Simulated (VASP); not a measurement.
# Mo2Rh (Fm-3m) in VASP: notebook, part 2 of 2

VASP 6.6.1. Earlier steps stand in the parts before.

**3. Single point, PBE**

This run uses another cell than the first one, of 17.88 Å³/atom.

Contents of INCAR:

```
SYSTEM = Mo2Rh
PREC = Accurate
ENCUT = 500
EDIFF = 1E-6
ISMEAR = 0
SIGMA = 0.1
LREAL = .False.
LASPH = .True.
NELM = 120
ALGO = Normal
ISIF = 2
LWAVE = .False.
LCHARG = .False.
GGA = PE
NBANDS = 28
GGA_COMPAT = .False.
```

Contents of KPOINTS:

```
regular mesh
0
Gamma
  6 6 6
  0 0 0
```

Contents of POSCAR:

```
Mo2Rh
1.0
    0.0000000000      2.9933536426      2.9933536426
    2.9933536426      0.0000000000      2.9933536426
    2.9933536426      2.9933536426      0.0000000000
Mo Rh
2 1
Direct
    0.7500000000      0.7500000000      0.7500000000
    0.2500000000      0.2500000000      0.2500000000
    0.0000000000      0.0000000000      0.0000000000
```

Potentials or basis: VASP PAW PBE potentials, release 64 (Mo_sv, Rh_pv).

The run is started by

```bash
> cat potpaw_PBE.64/Mo_sv/POTCAR potpaw_PBE.64/Rh_pv/POTCAR > POTCAR
> mpirun -np 1 vasp_std > vasp.out
```

OUTCAR:

```text
SYSTEM = Mo2Rh
   PREC = Accurate
   ENCUT = 500
   EDIFF = 1E-6
   ISMEAR = 0
   LREAL = .False.
   LASPH = .True.
   NELM = 120
   ISIF = 2
   GGA = PE

 ion  position               nearest neighbor table
   1  0.750  0.750  0.750-   3 2.59   3 2.59   3 2.59   3 2.59   2 2.99   2 2.99   2 2.99   2 2.99
                             2 2.99   2 2.99
   2  0.250  0.250  0.250-   3 2.59   3 2.59   3 2.59   3 2.59   1 2.99   1 2.99   1 2.99   1 2.99
                             1 2.99   1 2.99
   3  0.000  0.000  0.000-   1 2.59   1 2.59   1 2.59   2 2.59   2 2.59   2 2.59   1 2.59   2 2.59

  LATTYP: Found a face centered cubic cell.
 ALAT       =     5.9867072852

  Lattice vectors:

 A1 = (   0.0000000000,   2.9933536426,   2.9933536426)
 A2 = (   2.9933536426,   0.0000000000,   2.9933536426)
 A3 = (   2.9933536426,   2.9933536426,   0.0000000000)

Analysis of symmetry for initial positions (statically):
=====================================================================
 Subroutine PRICEL returns:
 Original cell was already a primitive cell.

 Routine SETGRP: Setting up the symmetry group for a
 face centered cubic supercell.

 Subroutine GETGRP returns: Found 48 space group operations
 (whereof 48 operations were pure point group operations)
 out of a pool of 48 trial point group operations.

The static configuration has the point symmetry O_h .

Analysis of symmetry for dynamics (positions and initial velocities):
=====================================================================
 Subroutine PRICEL returns:
 Original cell was already a primitive cell.

 Routine SETGRP: Setting up the symmetry group for a
 face centered cubic supercell.

 Subroutine GETGRP returns: Found 48 space group operations
 (whereof 48 operations were pure point group operations)
 out of a pool of 48 trial point group operations.

The dynamic configuration has the point symmetry O_h .

 Subroutine INISYM returns: Found 48 space group operations
 (whereof 48 operations are pure point group operations),
 and found     1 'primitive' translations

----------------------------------------------------------------------------------------

                                     Primitive cell

  volume of cell :      53.6419

  direct lattice vectors                    reciprocal lattice vectors
     0.000000000  2.993353643  2.993353643    -0.167036729  0.167036729  0.167036729
     2.993353643  0.000000000  2.993353643     0.167036729 -0.167036729  0.167036729
     2.993353643  2.993353643  0.000000000     0.167036729  0.167036729 -0.167036729

  length of vectors
     4.233241318  4.233241318  4.233241318     0.289316101  0.289316101  0.289316101

  position of ions in fractional coordinates (direct lattice)
     0.750000000  0.750000000  0.750000000
     0.250000000  0.250000000  0.250000000
     0.000000000  0.000000000  0.000000000

  ion indices of the primitive-cell ions
   primitive index   ion index
                 1           1
                 2           2
                 3           3

----------------------------------------------------------------------------------------

 KPOINTS: regular mesh

Automatic generation of k-mesh.
 Grid dimensions read from file:
 generate k-points for:    6    6    6

 Generating k-lattice:

  Cartesian coordinates                     Fractional coordinates (reciprocal lattice)
    -0.027839455  0.027839455  0.027839455     0.166666667  0.000000000  0.000000000
     0.027839455 -0.027839455  0.027839455     0.000000000  0.166666667  0.000000000
     0.027839455  0.027839455 -0.027839455     0.000000000  0.000000000  0.166666667

  Length of vectors
     0.048219350  0.048219350  0.048219350

  Shift w.r.t. Gamma in fractional coordinates (k-lattice)
     0.000000000  0.000000000  0.000000000

 Subroutine IBZKPT returns following result:
 ===========================================

 Found     16 irreducible k-points:

 Following reciprocal coordinates:
            Coordinates               Weight
  0.000000  0.000000  0.000000      1.000000
[... 29 lines left out ...]
   NSW    =      0    number of steps for IOM
   IBRION =     -1    ionic relax: 0-MD 1-quasi-New 2-CG
   NFREE  =      0    steps in history (QN), initial steepest desc. (CG)
   ISIF   =      2    stress and relaxation
   ISYM   =      2    0-nonsym 1-usesym 2-fastsym
   POTIM  = 0.5000    time-step for ionic-motion
   TEBEG  =    0.0;   TEEND  =   0.0 temperature during run
   PSTRESS=    0.0 pullay stress
   NELECT =      43.0000    total number of electrons
   NUPDOWN=      -1.0000    fix difference up-down
   EMIN   =  10.00;   EMAX   =-10.00  energy-range for DOS
   EFERMI =   0.00;   METHOD = LEGACY
   ISMEAR =     0;   SIGMA  =   0.10  broadening in eV -4-tet -1-fermi 0-gaus
   EFERMI_NEDOS =   21; number of points for ismear=-14 and -15
   IALGO  =     38    algorithm
   IMIX   =      4    mixing-type and parameters
     AMIX     =   0.40;   BMIX     =  1.00
     AMIX_MAG =   1.60;   BMIX_MAG =  1.00
  volume/ion in A,a.u.               =      17.88       120.66
  Fermi-wavevector in a.u.,A,eV,Ry     =   1.520768  2.873835 31.466673  2.312735
  Thomas-Fermi vector in A             =   2.629574
   LORBIT       =      0    0 simple, 1 ext, 2 COOP (PROOUT), +10 PAW based schemes
   GGA     = PE    functional components
   LHFCALC =     F    Hartree Fock is set to
   AEXX    =    0.0000 exact exchange contribution
   IVDW    =     0    specifies the selected vdW correction
   LEPSILON=     F    determine dielectric tensor
   LRPA    =     F    only Hartree local field effects (RPA)
 non-spin polarized calculation
 Gauss-broadening in eV      SIGMA  =   0.10
  energy-cutoff  :      500.00
  volume of cell :       53.64
 maximum number of plane-waves:      1380
   NGX = 15   NGY = 15   NGZ = 15

 number of electron      43.0000001 magnetization

 Free energy of the ion-electron system (eV)
  ---------------------------------------------------
  ext. energy  EPLUGINS =         0.00000000
  ---------------------------------------------------
  free energy    TOTEN  =       -26.84901813 eV

  energy without entropy =      -26.82913839  energy(sigma->0) =      -26.83907826

 E-fermi :   9.8797     XC(G=0): -12.3595

 val. band max:        9.8648710441   @ k =   0.3333   0.0000   0.0000
 cond. band min:      10.0316360870   @ k =  -0.3333   0.5000   0.1667
 fundamental gap:      0.1667650429
 Fermi energy:         9.8797235724

 k-point     1 :       0.0000    0.0000    0.0000
  band No.  band energies     occupation
      1     -51.1845      2.00000
      2     -51.0719      2.00000
      3     -37.3350      2.00000
      4     -37.3350      2.00000
      5     -37.3350      2.00000
      6     -25.3845      2.00000
[... 20 lines left out ...]
     27      13.1271      0.00000
[... 443 lines left out ...]
      6     -25.4593      2.00000
[... 20 lines left out ...]
     27      12.4142      0.00000
     28      12.7564      0.00000

------------------------ aborting loop because EDIFF is reached ----------------------------------------

  FORCE on cell =-STRESS in cart. coord.  units (eV):
  Direction    XX          YY          ZZ          XY          YZ          ZX
  --------------------------------------------------------------------------------------
  -------------------------------------------------------------------------------------
  Total        0.0208242      0.0208242      0.0208242      0.0000000     -0.0000000     -0.0000000
  in kB        0.6219782      0.6219782      0.6219782      0.0000000     -0.0000000     -0.0000000
  external PRESSURE =       0.6219782 kB  Pullay stress =       0.0000000 kB

 VOLUME and BASIS-vectors are now :
 -----------------------------------------------------------------------------
  energy-cutoff  :      500.00
  volume of cell :       53.64
      direct lattice vectors                 reciprocal lattice vectors
     0.000000000  2.993353643  2.993353643    -0.167036729  0.167036729  0.167036729
     2.993353643  0.000000000  2.993353643     0.167036729 -0.167036729  0.167036729
     2.993353643  2.993353643  0.000000000     0.167036729  0.167036729 -0.167036729

 POSITION                                       TOTAL-FORCE (eV/Angst)
 -----------------------------------------------------------------------------------
      4.49003      4.49003      4.49003         0.000000      0.000000      0.000000
      1.49668      1.49668      1.49668        -0.000000     -0.000000     -0.000000
      0.00000      0.00000      0.00000         0.000000     -0.000000      0.000000
 -----------------------------------------------------------------------------------
    total drift:                                0.000000     -0.000000      0.000000

  FREE ENERGIE OF THE ION-ELECTRON SYSTEM (eV)
  ---------------------------------------------------
  free  energy   TOTEN  =       -26.8490181300 eV

  energy  without entropy=      -26.8291383917  energy(sigma->0) =      -26.83907826
```

OSZICAR:

```text
N       E                     dE             d eps       ncg     rms          rms(c)
DAV:   1     0.493220417923E+03    0.49322E+03   -0.25965E+04   912   0.154E+03
DAV:   2    -0.137298846557E+02   -0.50695E+03   -0.49812E+03   972   0.501E+02
DAV:   3    -0.282143391841E+02   -0.14484E+02   -0.13827E+02  1096   0.855E+01
DAV:   4    -0.284181906340E+02   -0.20385E+00   -0.20277E+00   964   0.895E+00
DAV:   5    -0.284205430194E+02   -0.23524E-02   -0.23521E-02  1000   0.105E+00    0.180E+01
DAV:   6    -0.270369684369E+02    0.13836E+01   -0.44323E+00   960   0.141E+01    0.545E+00
DAV:   7    -0.271301592479E+02   -0.93191E-01   -0.19599E+00   936   0.102E+01    0.432E+00
DAV:   8    -0.268572637001E+02    0.27290E+00   -0.69819E-01   968   0.665E+00    0.105E+00
DAV:   9    -0.268494446799E+02    0.78190E-02   -0.25458E-02   936   0.111E+00    0.308E-01
DAV:  10    -0.268489881519E+02    0.45653E-03   -0.26269E-03  1092   0.391E-01    0.103E-01
DAV:  11    -0.268490172647E+02   -0.29113E-04   -0.10585E-04   964   0.967E-02    0.180E-02
DAV:  12    -0.268490181300E+02   -0.86526E-06   -0.88539E-06  1008   0.251E-02
   1 F= -.26849018E+02 E0= -.26839078E+02  d E =-.198797E-01
```

stdout:

```text
POSCAR found type information on POSCAR MoRh
 POSCAR found :  2 types and       3 ions
 scaLAPACK will be used
 LDA part: xc-table for (Slater+PW92), standard interpolation
 POSCAR, INCAR and KPOINTS ok, starting setup
 FFT: planning ... GRIDC
 FFT: planning ... GRID_SOFT
 FFT: planning ... GRID
 WAVECAR not read
 entering main loop
```

Run time: 17 s. Hardware: 1 thread of Intel Xeon Platinum 8259CL at 2.50GHz (Skylake/Cascade Lake), shared host; peak memory 0.18 GiB.

Results:

```yaml
Free_energy: -26.8490 eV
Pressure: 0.1 GPa
Band_gap_on_the_k_mesh: zero (an odd number of electrons rules out a gap without spin polarisation)
```

Levels at points of the mesh, in eV from the Fermi level:
| k point | band 18 | band 19 | band 20 | band 21 | band 22 | band 23 | band 24 | band 25 |
| --- | --- | --- | --- | --- | --- | --- | --- | --- |
| (0.00, 0.00, 0.00) | -2.74 | -2.74 | -2.74 | 0.20 | 0.20 | 2.32 | 2.32 | 2.32 |
| (0.50, 0.00, 0.00) | -3.05 | -1.37 | -1.37 | -0.21 | -0.21 | 0.40 | 0.73 | 0.73 |
| (0.50, 0.50, 0.00) | -2.86 | -2.47 | -0.16 | -0.16 | 0.40 | 1.05 | 1.76 | 2.23 |

**4. Relaxation of cell and atoms, PBE**

Contents of INCAR:

```
SYSTEM = Mo2Rh
  PREC = Accurate
  ENCUT = 500
  EDIFF = 1E-7
  ISMEAR = 0
  SIGMA = 0.1
  LREAL = .False.
  LASPH = .True.
  NELM = 120
  ALGO = Normal
  ISIF = 3
  LWAVE = .False.
  LCHARG = .False.
  GGA = PE
  IBRION = 2
  NSW = 90
  EDIFFG = -0.04
  GGA_COMPAT = .False.
  NELMIN = 4
```

KPOINTS is that of step 3.

Contents of POSCAR:

```
Mo2Rh
1.0
    0.0000000000      2.9723423600      2.9723423600
    2.9723423600      0.0000000000      2.9723423600
    2.9723423600      2.9723423600      0.0000000000
Mo Rh
2 1
Direct
    0.7500000000      0.7500000000      0.7500000000
    0.2500000000      0.2500000000      0.2500000000
    0.0000000000      0.0000000000      0.0000000000
```

The run is started by

```bash
> cat potpaw_PBE.64/Mo_sv/POTCAR potpaw_PBE.64/Rh_pv/POTCAR > POTCAR
> mpirun -np 1 vasp_std > vasp.out
```

Wall time 53 s (1 thread of Intel Xeon Platinum 8259CL at 2.50GHz (Skylake/Cascade Lake), shared host); peak memory 0.19 GiB.

The run converged. Its results:

```
Free energy                           : -26.8487 eV
Relaxed volume                        : 17.89 Å³/atom
Relaxed cell                          : a = 4.234 Å, b = 4.234 Å, c = 4.234 Å, α = 60.00°, β = 60.00°, γ = 60.00°
Space group after relaxing (to 0.1 Å) : Fm-3m (No. 225)
Energy gained by relaxing             : 5.3 meV/atom
Ionic steps                           : 3
Pressure after relaxing               : -0.1 GPa
Band gap on the k mesh                : zero (an odd number of electrons rules out a gap without spin polarisation)
```

The path:
| step | energy change (eV) | largest force (eV/Å) | pressure (GPa) | volume (Å³) |
| --- | --- | --- | --- | --- |
| 1 | 0.0000 | 0.0000 | 4.51 | 52.52 |
| 2 | 0.0618 | 0.0000 | -8.81 | 56.36 |
| 3 | -0.0158 | 0.0000 | -0.07 | 53.68 |

Final structure:
```cif
data_structure
_symmetry_space_group_name_H-M 'P 1'
_symmetry_Int_Tables_number 1
_cell_length_a 4.2343
_cell_length_b 4.2343
_cell_length_c 4.2343
_cell_angle_alpha 60.000
_cell_angle_beta 60.000
_cell_angle_gamma 60.000
_cell_volume 53.68
loop_
_atom_site_label
_atom_site_type_symbol
_atom_site_fract_x
_atom_site_fract_y
_atom_site_fract_z
_atom_site_occupancy
Mo1 Mo 0.75000 0.75000 0.75000 1
Mo2 Mo 0.25000 0.25000 0.25000 1
Rh1 Rh 0.00000 0.00000 0.00000 1
```

Levels at points of the mesh, in eV from the Fermi level:
| k point | band 17 | band 18 | band 19 | band 20 | band 21 | band 22 | band 23 | band 24 | band 25 |
| --- | --- | --- | --- | --- | --- | --- | --- | --- | --- |
| (0.00, 0.00, 0.00) | -3.58 | -2.74 | -2.74 | -2.74 | 0.20 | 0.20 | 2.32 | 2.32 | 2.32 |
| (0.50, 0.00, 0.00) | -3.83 | -3.05 | -1.37 | -1.37 | -0.21 | -0.21 | 0.40 | 0.72 | 0.72 |
| (0.50, 0.50, 0.00) | -2.88 | -2.86 | -2.47 | -0.16 | -0.16 | 0.40 | 1.05 | 1.76 | 2.23 |

**5. Single point, PBE, collinear spin, ferromagnetic start**

This run uses another cell than the first one, of 17.88 Å³/atom.

Contents of INCAR:

```
SYSTEM = Mo2Rh
ALGO     = Normal         ! electronic algorithm
EDIFF    = 1E-6           ! SCF threshold, eV
ENCUT    = 500            ! plane-wave cutoff, eV
GGA      = PE             ! functional
GGA_COMPAT= .FALSE.      
ISIF     = 2              ! what is computed and relaxed
ISMEAR   = 0              ! smearing method
ISPIN    = 2              ! spin polarisation
LASPH    = .TRUE.         ! aspherical terms in the spheres
LCHARG   = .TRUE.         ! write CHGCAR
LELF     = .TRUE.         ! ELF
LMAXMIX  = 4              ! l up to which the mixer works
LORBIT   = 11             ! projections on sites
LREAL    = .FALSE.        ! projectors in reciprocal space
LVHAR    = .TRUE.       
LWAVE    = .FALSE.        ! write WAVECAR
MAGMOM   = 1 1 1          ! initial moments
NBANDS   = 32             ! bands
NELM     = 200            ! most SCF steps
PREC     = Accurate       ! precision mode
SIGMA    = 0.1            ! smearing width, eV
```

Contents of KPOINTS:

```
k-points
0
G
  6 6 6
  0 0 0
```

Contents of POSCAR:

```
Mo2Rh
1.0
    0.0000000000      2.9933536426      2.9933536426
    2.9933536426      0.0000000000      2.9933536426
    2.9933536426      2.9933536426      0.0000000000
Mo Rh
2 1
Direct
    0.7500000000      0.7500000000      0.7500000000
    0.2500000000      0.2500000000      0.2500000000
    0.0000000000      0.0000000000      0.0000000000
```

The run is started by

```bash
> cat potpaw_PBE.64/Mo_sv/POTCAR potpaw_PBE.64/Rh_pv/POTCAR > POTCAR
> mpirun -np 1 vasp_std > vasp.out
```

Run time: 43 s. Hardware: 1 thread of Intel Xeon Platinum 8259CL at 2.50GHz (Skylake/Cascade Lake), shared host; peak memory 0.22 GiB.

It converged, with:

| Property | Result |
| --- | --- |
| Free energy | -26.8490 eV |
| Pressure | 0.1 GPa |
| Net moment | 0.00 μB per cell |
| Valence electrons inside the program's atomic spheres | Mo 12.34; Rh 14.06 |

Levels at points of the mesh, in eV from the Fermi level:
Spin up:
```
           k point  band 19  band 20  band 21  band 22  band 23  band 24
(0.00, 0.00, 0.00)    -2.74    -2.74     0.20     0.20     2.32     2.32
(0.50, 0.00, 0.00)    -1.37    -1.37    -0.21    -0.21     0.40     0.73
(0.50, 0.50, 0.00)    -2.47    -0.16    -0.16     0.40     1.05     1.76
```
Spin down:
```tsv
k point	band 17	band 18	band 19	band 20	band 21	band 22	band 23	band 24	band 25	band 26
(0.00, 0.00, 0.00)	-3.59	-2.74	-2.74	-2.74	0.20	0.20	2.32	2.32	2.32	3.25
(0.50, 0.00, 0.00)	-3.83	-3.05	-1.37	-1.37	-0.21	-0.21	0.40	0.73	0.73	1.74
(0.50, 0.50, 0.00)	-2.88	-2.86	-2.47	-0.16	-0.16	0.40	1.05	1.76	2.23	2.23
```

**6. Single point, PBE**

This run uses another cell than the first one, of 17.85 Å³/atom.

Contents of INCAR:

```
PREC     = Accurate       # precision mode
ENCUT    = 500            # plane-wave cutoff, eV
EDIFF    = 1E-6           # SCF threshold, eV
ISMEAR   = 0              # smearing method
SIGMA    = 0.1            # smearing width, eV
LREAL    = F              # projectors in reciprocal space
LASPH    = T              # aspherical terms in the spheres
NELM     = 120            # most SCF steps
ALGO     = Normal         # electronic algorithm
ISIF     = 2              # what is computed and relaxed
LWAVE    = F              # write WAVECAR
LCHARG   = F              # write CHGCAR
GGA      = PE             # functional
NBANDS   = 28             # bands
GGA_COMPAT= F
```

Contents of KPOINTS:

```
regular mesh
0
Gamma
  14 14 14
```

Contents of POSCAR:

```
Mo2Rh
1.0
    0.0000000000      2.9917703007      2.9917703007
    2.9917703007      0.0000000000      2.9917703007
    2.9917703007      2.9917703007      0.0000000000
Mo Rh
2 1
Direct
    0.7500000000      0.7500000000      0.7500000000
    0.2500000000      0.2500000000      0.2500000000
    0.0000000000      0.0000000000      0.0000000000
```

Potentials or basis: VASP PAW PBE potentials, release 64 (Mo_sv, Rh_pv).

The run is started by

```bash
> cat potpaw_PBE.64/Mo_sv/POTCAR potpaw_PBE.64/Rh_pv/POTCAR > POTCAR
> mpirun -np 1 vasp_std > vasp.out
```

Wall time 85 s (1 thread of Intel Xeon Platinum 8259CL at 2.50GHz (Skylake/Cascade Lake), shared host); peak memory 0.26 GiB.

Results (log left out):

- Free energy: -26.8818 eV
- Pressure: 0.2 GPa
- Band gap on the k mesh: zero (an odd number of electrons rules out a gap without spin polarisation)

Levels at points of the mesh, in eV from the Fermi level:
```tsv
k point	band 17	band 18	band 19	band 20	band 21	band 22	band 23	band 24	band 25	band 26
(0.00, 0.00, 0.00)	-3.63	-2.80	-2.80	-2.80	0.16	0.16	2.27	2.27	2.27	3.20
(0.50, 0.00, 0.00)	-3.88	-3.11	-1.42	-1.42	-0.27	-0.27	0.35	0.68	0.68	1.69
(0.50, 0.50, 0.00)	-2.92	-2.91	-2.53	-0.22	-0.22	0.35	1.01	1.71	2.19	2.19
```

**7. The runs side by side**

| task | spin | cell | k mesh | gap on the mesh (eV) | pressure (GPa) |
| --- | --- | --- | --- | --- | --- |
| single point | off | a = 4.204 Å, angles 60.0°, 3 atoms | 6 × 6 × 6 | none | 4.5 |
| single point | off | a = 4.233 Å, angles 60.0°, 3 atoms | 6 × 6 × 6 | none | 0.1 |
| relaxation of cell and atoms | off | relaxed from a = 4.204 Å, angles 60.0°, 3 atoms | 6 × 6 × 6 | none | -0.1 |
| single point | collinear, ferromagnetic start | a = 4.233 Å, angles 60.0°, 3 atoms | 6 × 6 × 6 | none | 0.1 |
| single point | off | a = 4.231 Å, angles 60.0°, 3 atoms | 14 × 14 × 14 | none | 0.2 |

Alike in all rows: level PBE; potentials or basis VASP PAW PBE potentials, release 64 (Mo_sv, Rh_pv); cutoff (eV) 500; smearing gaussian 0.1 eV.

Caveats: the cell stands under pressure (at least some runs).

Total energies depend on the potentials used, so only differences within one code and one set of settings carry meaning.

The gap in the log of VASP goes by the Fermi energy; the results here count the filled bands.